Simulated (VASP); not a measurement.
# MgTe (Fm-3m): band edges, masses and strain, part 8 of 8

Aim: the gap of MgTe, the masses at its band edges and their response to strain. The start is a computed cell from the Materials Project.

VASP 6.6.1, plane waves and PAW; the level of theory is named at each step.

So far. Step 16 (Bands of the strained cell, strain along x 0.5 %): The run ends at a pressure of -2.75 GPa. Step 18 (Orbitals for bands with HSE06): At this level the gap is 0.39 eV on the k-mesh of the self-consistent run, which can miss the band edges.

## 19. Bands with HSE06

This step: HSE06; plane waves and PAW (Mg, Te) (VASP 6.6.1).

A quarter of screened exact exchange corrects much of the semilocal gap error; its cost forces a coarser mesh.

INCAR reads:

```
SYSTEM = MgTe
PREC = Accurate
ENCUT = 400
EDIFF = 1E-06
NELM = 100
ISMEAR = 0
SIGMA = 0.02
LREAL = .FALSE.
ALGO = Normal
LHFCALC = .TRUE.
AEXX = 0.25
GGA = PE
HFSCREEN = 0.2
LASPH = .TRUE.
NBANDS = 10
PRECFOCK = Fast
LORBIT = 11
LWAVE = .FALSE.
LCHARG = .FALSE.
KPAR = 4
ISIF = 2
```

POSCAR reads:

```
MgTe
1.0
    0.0000000000      2.9723950000      2.9723950000
    2.9723950000      0.0000000000      2.9723950000
    2.9723950000      2.9723950000      0.0000000000
Mg Te
1 1
Direct
    0.0000000000      0.0000000000      0.0000000000
    0.5000000000      0.5000000000      0.5000000000
```

KPOINTS reads:

```
Automatic mesh
0
Gamma
4 4 4
0 0 0
```

KPOINTS_OPT reads:

```
Line mode
8
Line-mode
Reciprocal
  0.00000000   0.00000000   0.00000000 GAMMA
  0.50000000   0.00000000   0.50000000 X

  0.50000000   0.00000000   0.50000000 X
  0.50000000   0.25000000   0.75000000 W

  0.50000000   0.25000000   0.75000000 W
  0.37500000   0.37500000   0.75000000 K

  0.37500000   0.37500000   0.75000000 K
  0.00000000   0.00000000   0.00000000 GAMMA

  0.00000000   0.00000000   0.00000000 GAMMA
  0.50000000   0.50000000   0.50000000 L

  0.50000000   0.50000000   0.50000000 L
  0.62500000   0.25000000   0.62500000 U

  0.62500000   0.25000000   0.62500000 U
  0.50000000   0.25000000   0.75000000 W

  0.50000000   0.25000000   0.75000000 W
  0.50000000   0.50000000   0.50000000 L

  0.50000000   0.50000000   0.50000000 L
  0.37500000   0.37500000   0.75000000 K

  0.62500000   0.25000000   0.62500000 U
  0.50000000   0.00000000   0.50000000 X
```

PAW data sets: Mg and Te (LDA family, release 64).

The WAVECAR or CHGCAR of an earlier step is read.

Started as:

```sh
$ mpirun -np 4 vasp_std
```

The program printed:

```text
[banner, memory and clock lines left out]
running    4 mpi-ranks, on    1 nodes
 distrk:  each k-point on    1 cores,    4 groups
 distr:  one band on    1 cores,    1 groups

 POSCAR found type information on POSCAR MgTe
 POSCAR found :  2 types and       2 ions
 [... a notice as in an earlier step ...]

 LDA part: xc-table for (Slater+PW92), standard interpolation
 found WAVECAR, reading the header
 POSCAR, INCAR and KPOINTS ok, starting setup
 FFT: planning ... GRIDC
 FFT: planning ... GRID_SOFT
 FFT: planning ... GRID
 reading WAVECAR
 the WAVECAR file was read successfully
 initial charge from wavefunction
 entering main loop
       N       E                     dE             d eps       ncg     rms          rms(c)
DAV:   1    -0.740854149418E+01   -0.74085E+01   -0.10528E+00   160   0.670E+00    0.101E+01
DAV:   2    -0.741292920097E+01   -0.43877E-02   -0.14084E-02   180   0.963E-01    0.651E+00
DAV:   3    -0.741221760525E+01    0.71160E-03   -0.29571E-04   168   0.101E-01    0.394E+00
DAV:   4    -0.741194276701E+01    0.27484E-03   -0.16267E-04   174   0.589E-02    0.236E+00
DAV:   5    -0.741185339101E+01    0.89376E-04   -0.60664E-05   186   0.366E-02    0.141E+00
DAV:   6    -0.741182413892E+01    0.29252E-04   -0.18149E-05   196   0.204E-02    0.843E-01
DAV:   7    -0.741181534092E+01    0.87980E-05   -0.54037E-06   200   0.113E-02    0.503E-01
DAV:   8    -0.741181281035E+01    0.25306E-05   -0.19528E-06   180   0.701E-03    0.299E-01
DAV:   9    -0.741181238570E+01    0.42465E-06   -0.68520E-07   108   0.425E-03
   1 F= -.74118124E+01 E0= -.74118124E+01  d E =-.264770E-19
 Start KPOINTS_OPT (optional k-point list driver)
k-point batch [1-8\80]
       N       E                     dE             ncg
DAV:   1     0.229129428215E+03   -0.64178E+03      160
DAV:   2     0.261989208981E+02   -0.20293E+03      188
DAV:   3     0.620559759532E+01   -0.19993E+02      212
DAV:   4     0.592276456936E+01   -0.28283E+00      206
DAV:   5     0.591690785725E+01   -0.58567E-02      212
DAV:   6     0.591685305005E+01   -0.54807E-04      234
DAV:   7     0.591685272111E+01   -0.32894E-06      228
[...]
k-point batch [73-80\80]
       N       E                     dE             ncg
DAV:   1     0.139262808050E+03   -0.18183E+04      160
DAV:   2    -0.350451829223E+02   -0.17431E+03      192
DAV:   3    -0.468600511199E+02   -0.11815E+02      222
DAV:   4    -0.470476126062E+02   -0.18756E+00      226
DAV:   5    -0.470492629723E+02   -0.16504E-02      236
DAV:   6    -0.470492704926E+02   -0.75202E-05      244
DAV:   7    -0.470492705483E+02   -0.55719E-07      220
```

It took 86 s on 4 MPI ranks of Intel Xeon Platinum 8259CL at 2.50GHz (Skylake/Cascade Lake), shared host; peak memory 1 GiB; 5.1 min of CPU time.

Parts of OUTCAR (step 19):

```text
   k-points           NKPTS =      8   k-points in BZ     NKDIM =     64   number of bands    NBANDS=     10

   NELECT =       8.0000    total number of electrons

  exchange ACFDT corr.  =         0.00000000  see jH, gK, PRB 81, 115126

 E-fermi :   4.3004

 k-point     1 :       0.0000    0.0000    0.0000
  band No.  band energies     occupation
      1      -8.3043      2.00000
      2       4.1779      2.00000
      3       4.1779      2.00000
      4       4.1779      2.00000
      5       7.0879      0.00000
      6      11.0289      0.00000
      7      11.0289      0.00000
      8      11.0289      0.00000
      9      13.3530      0.00000
    ...

  Total       -0.1950553     -0.1950553     -0.1950553     -0.0000000      0.0000000     -0.0000000
  in kB       -5.9500240     -5.9500240     -5.9500240     -0.0000000      0.0000000     -0.0000000
  external PRESSURE =      -5.9500240 kB  Pullay stress =       0.0000000 kB

 POSITION                                       TOTAL-FORCE (eV/Angst)
 -----------------------------------------------------------------------------------
      0.00000      0.00000      0.00000        -0.000000     -0.000000      0.000000
      2.97240      2.97240      2.97240         0.000000      0.000000     -0.000000
 -----------------------------------------------------------------------------------
    total drift:                                0.000173      0.000128      0.000102

  FREE ENERGIE OF THE ION-ELECTRON SYSTEM (eV)
  ---------------------------------------------------
  free  energy   TOTEN  =        -7.4118123857 eV

  energy  without entropy=       -7.4118123857  energy(sigma->0) =       -7.41181239

[... 7 parts as in an earlier step ...]

[... 9 further parts left out ...]
```

The k-mesh is coarse for exact exchange; levels may shift by about 0.1 eV on a finer one.

Numbers from this step:

```yaml
scf_cycles: 9
free_energy_toten: -7.412 eV
fermi_energy: 4.300 eV
pressure: -0.5950 GPa
least_gap_on_mesh_and_path: 1.041 eV
least_direct_gap_on_mesh_and_path: 2.910 eV
valence_top_at_k: 0.05357, 0.05357, 0.1071
conduction_bottom_at_k: 0.5, 0, 0.5
```

Electronic bands along the path, in eV, zero at the valence-band top; v1 is the highest filled band, c1 the lowest empty one:

| point | v3 | v2 | v1 | c1 | c2 | c3 | c4 |
| --- | --- | --- | --- | --- | --- | --- | --- |
| Γ | -0.01 | -0.01 | -0.01 | 2.90 | 6.85 | 6.85 | 6.85 |
| 0.43 of the way | -2.33 | -0.96 | -0.96 | 3.93 | 5.10 | 6.74 | 8.57 |
| X | -4.48 | -1.99 | -1.99 | 1.04 | 3.80 | 11.28 | 11.28 |
| 0.43 of the way | -4.29 | -2.43 | -2.42 | 1.98 | 4.60 | 8.83 | 10.69 |
| W | -3.52 | -3.52 | -2.91 | 4.00 | 6.15 | 7.30 | 7.30 |
| 0.43 of the way | -3.83 | -3.52 | -2.35 | 3.36 | 6.29 | 6.91 | 8.57 |
| K | -3.98 | -3.65 | -1.58 | 2.40 | 6.05 | 8.10 | 9.54 |
| 0.43 of the way | -3.79 | -2.10 | -0.37 | 4.73 | 5.96 | 6.14 | 7.00 |
| Γ | -0.01 | -0.01 | -0.01 | 2.90 | 6.85 | 6.85 | 6.85 |
| 0.57 of the way | -3.68 | -0.37 | -0.37 | 4.14 | 5.98 | 5.98 | 7.59 |
| L | -5.30 | -0.56 | -0.56 | 3.90 | 5.24 | 5.24 | 7.12 |
| 0.43 of the way | -5.00 | -1.81 | -0.89 | 3.83 | 5.55 | 6.03 | 9.11 |
| U | -3.98 | -3.65 | -1.58 | 2.40 | 6.05 | 8.10 | 9.54 |
| 0.43 of the way | -3.89 | -3.58 | -2.07 | 3.01 | 6.19 | 7.24 | 9.00 |
| W | -3.52 | -3.52 | -2.91 | 4.00 | 6.15 | 7.30 | 7.30 |
| 0.43 of the way | -4.60 | -2.63 | -1.56 | 3.96 | 5.28 | 7.67 | 8.49 |
| L | -5.30 | -0.56 | -0.56 | 3.90 | 5.24 | 5.24 | 7.12 |
| 0.57 of the way | -4.77 | -2.43 | -1.09 | 3.38 | 6.31 | 6.54 | 8.70 |
| K | -3.98 | -3.65 | -1.58 | 2.40 | 6.05 | 8.10 | 9.54 |
| jump to U | -3.98 | -3.65 | -1.58 | 2.40 | 6.05 | 8.10 | 9.54 |
| 0.43 of the way | -4.31 | -2.80 | -1.85 | 1.72 | 4.58 | 9.39 | 10.51 |
| X | -4.48 | -1.99 | -1.99 | 1.04 | 3.80 | 11.28 | 11.28 |

Of the projections kept (Mg, Te), the largest for each band there; the rest of the weight can lie on other orbitals:

| point | v3 | v2 | v1 | c1 | c2 | c3 | c4 |
| --- | --- | --- | --- | --- | --- | --- | --- |
| Γ | Te 0.96 | Te 0.96 | Te 0.96 | Te 0.60 | Te 0.76 | Te 0.76 | Te 0.76 |
| X | Te 0.90 | Te 0.92 | Te 0.92 | Mg 0.74 | Te 0.76 | Te 0.57 | Te 0.57 |
| W | Te 0.91 | Te 0.91 | Te 0.77 | Te 0.60 | Mg 0.55 | Te 0.89 | Te 0.89 |
| K | Te 0.90 | Te 0.80 | Te 0.94 | Mg 0.61 | Te 0.81 | Te 0.60 | Te 0.52 |
| Γ | Te 0.96 | Te 0.96 | Te 0.96 | Te 0.60 | Te 0.76 | Te 0.76 | Te 0.76 |
| L | Te 0.77 | Te 0.98 | Te 0.98 | Te 0.74 | Mg 0.56 | Mg 0.56 | Mg 0.75 |

The electronic bands as a text plot (rows in eV, shown from -5.3 to 6.5 only):

```
    6.3 | ++         +++++ +++++     +         ++++        +
    5.8 |  +                +++       ++   ++      ++ +   +
    5.3 |   +       +         +         +++ +          ++++   +
    4.8 |          +        ++            ++         +++ +
    4.3 |  + +++               +     ++   ++         +++ +     +
    3.8 |   +   +++  ++    +        +  +++  +    ++++   + +     +
    3.3 | +            +  +     ++ +                       +
    2.8 |+   ++         +         +          ++ +           ++
    2.3 |           +    +                     +              +
    1.8 |      +   +
    1.4 |       + +                                            +
    0.9 |        +                                              +
    0.4 |
   -0.1 |**                 ***********
   -0.6 | **               *   *** *   *****          ****
   -1.1 |   *             *   *            ***       *    ***
   -1.6 |  * ***        **          *       * **      *   *  **
   -2.1 |   *   ***         ** *                *   **         **
   -2.6 |          ** **             *           * *       *   *
   -3.1 |    **      *     *  *              *    * *       *
   -3.6 |            ****** **        *       ******         **
   -4.1 |      **  **  *****                  ***   *        **
   -4.6 |        **                    *     *             **  **
   -5.1 |                               *****        ******
         Γ       X    W  K        Γ      L     U  W     L   K|U X
```

At this level the gap is 1.04 eV.

## 20. Results

```json
{"gap, LDA": "0.338 eV", "gap with spin-orbit coupling": "0.0533 eV", "gap, HSE06 without spin-orbit coupling": "1.04 eV", "electron masses, over the table's valid entries, with spin-orbit coupling": "0.16 to 0.45 electron masses", "hole masses, over the table's valid entries, with spin-orbit coupling": "0.15 to 0.57 electron masses", "mean electronic dielectric constant": "9.03"}
```

**Reading.** In this Fm-3m structure the LDA gap is 0.34 eV and indirect; the smallest direct gap is 2.03 eV. Spin-orbit coupling changes the gap by -284 meV on the same mesh. HSE06, on a coarser mesh, gives 1.04 eV, 0.70 eV more. The masses of the two step lengths differ by up to 2 %, so the edges with valid masses are near parabolic there; other directions were not tested. The strain series leaves spin-orbit coupling out, which matters to this gap, so its slopes would differ with it. An edge lies off the Cartesian axes of reciprocal space, where x, y and z need not be principal axes, so masses along them can mix longitudinal and transverse values. Stretching all axes by 0.5 % moves the gap by -9 meV. Where a small direct gap sets a mass, a semilocal functional that makes the gap too small makes the mass too light; phonons, excitons and temperature are left out.

[Lines on the potential files, build, host, timing and source positions are cut from VASP's logs without a mark.]

[Logs are printed without paths, hosts, clocks, repeated set-up lines and the standing remarks that a program may print on its own settings, such as how far it seeks lower states.]

[Hosts, paths, dates, database ids (printed as entryN), source tags and the programs' standing remarks are cut or masked in the printed files.]

[In band tables of VASP the shares of atoms and orbitals are scaled to a sum of 1 inside the atoms' spheres.]

[Gaps and slopes under strain along one axis are those of the sampled path and mesh points; where strain splits equal valleys, another of them can be the edge.]
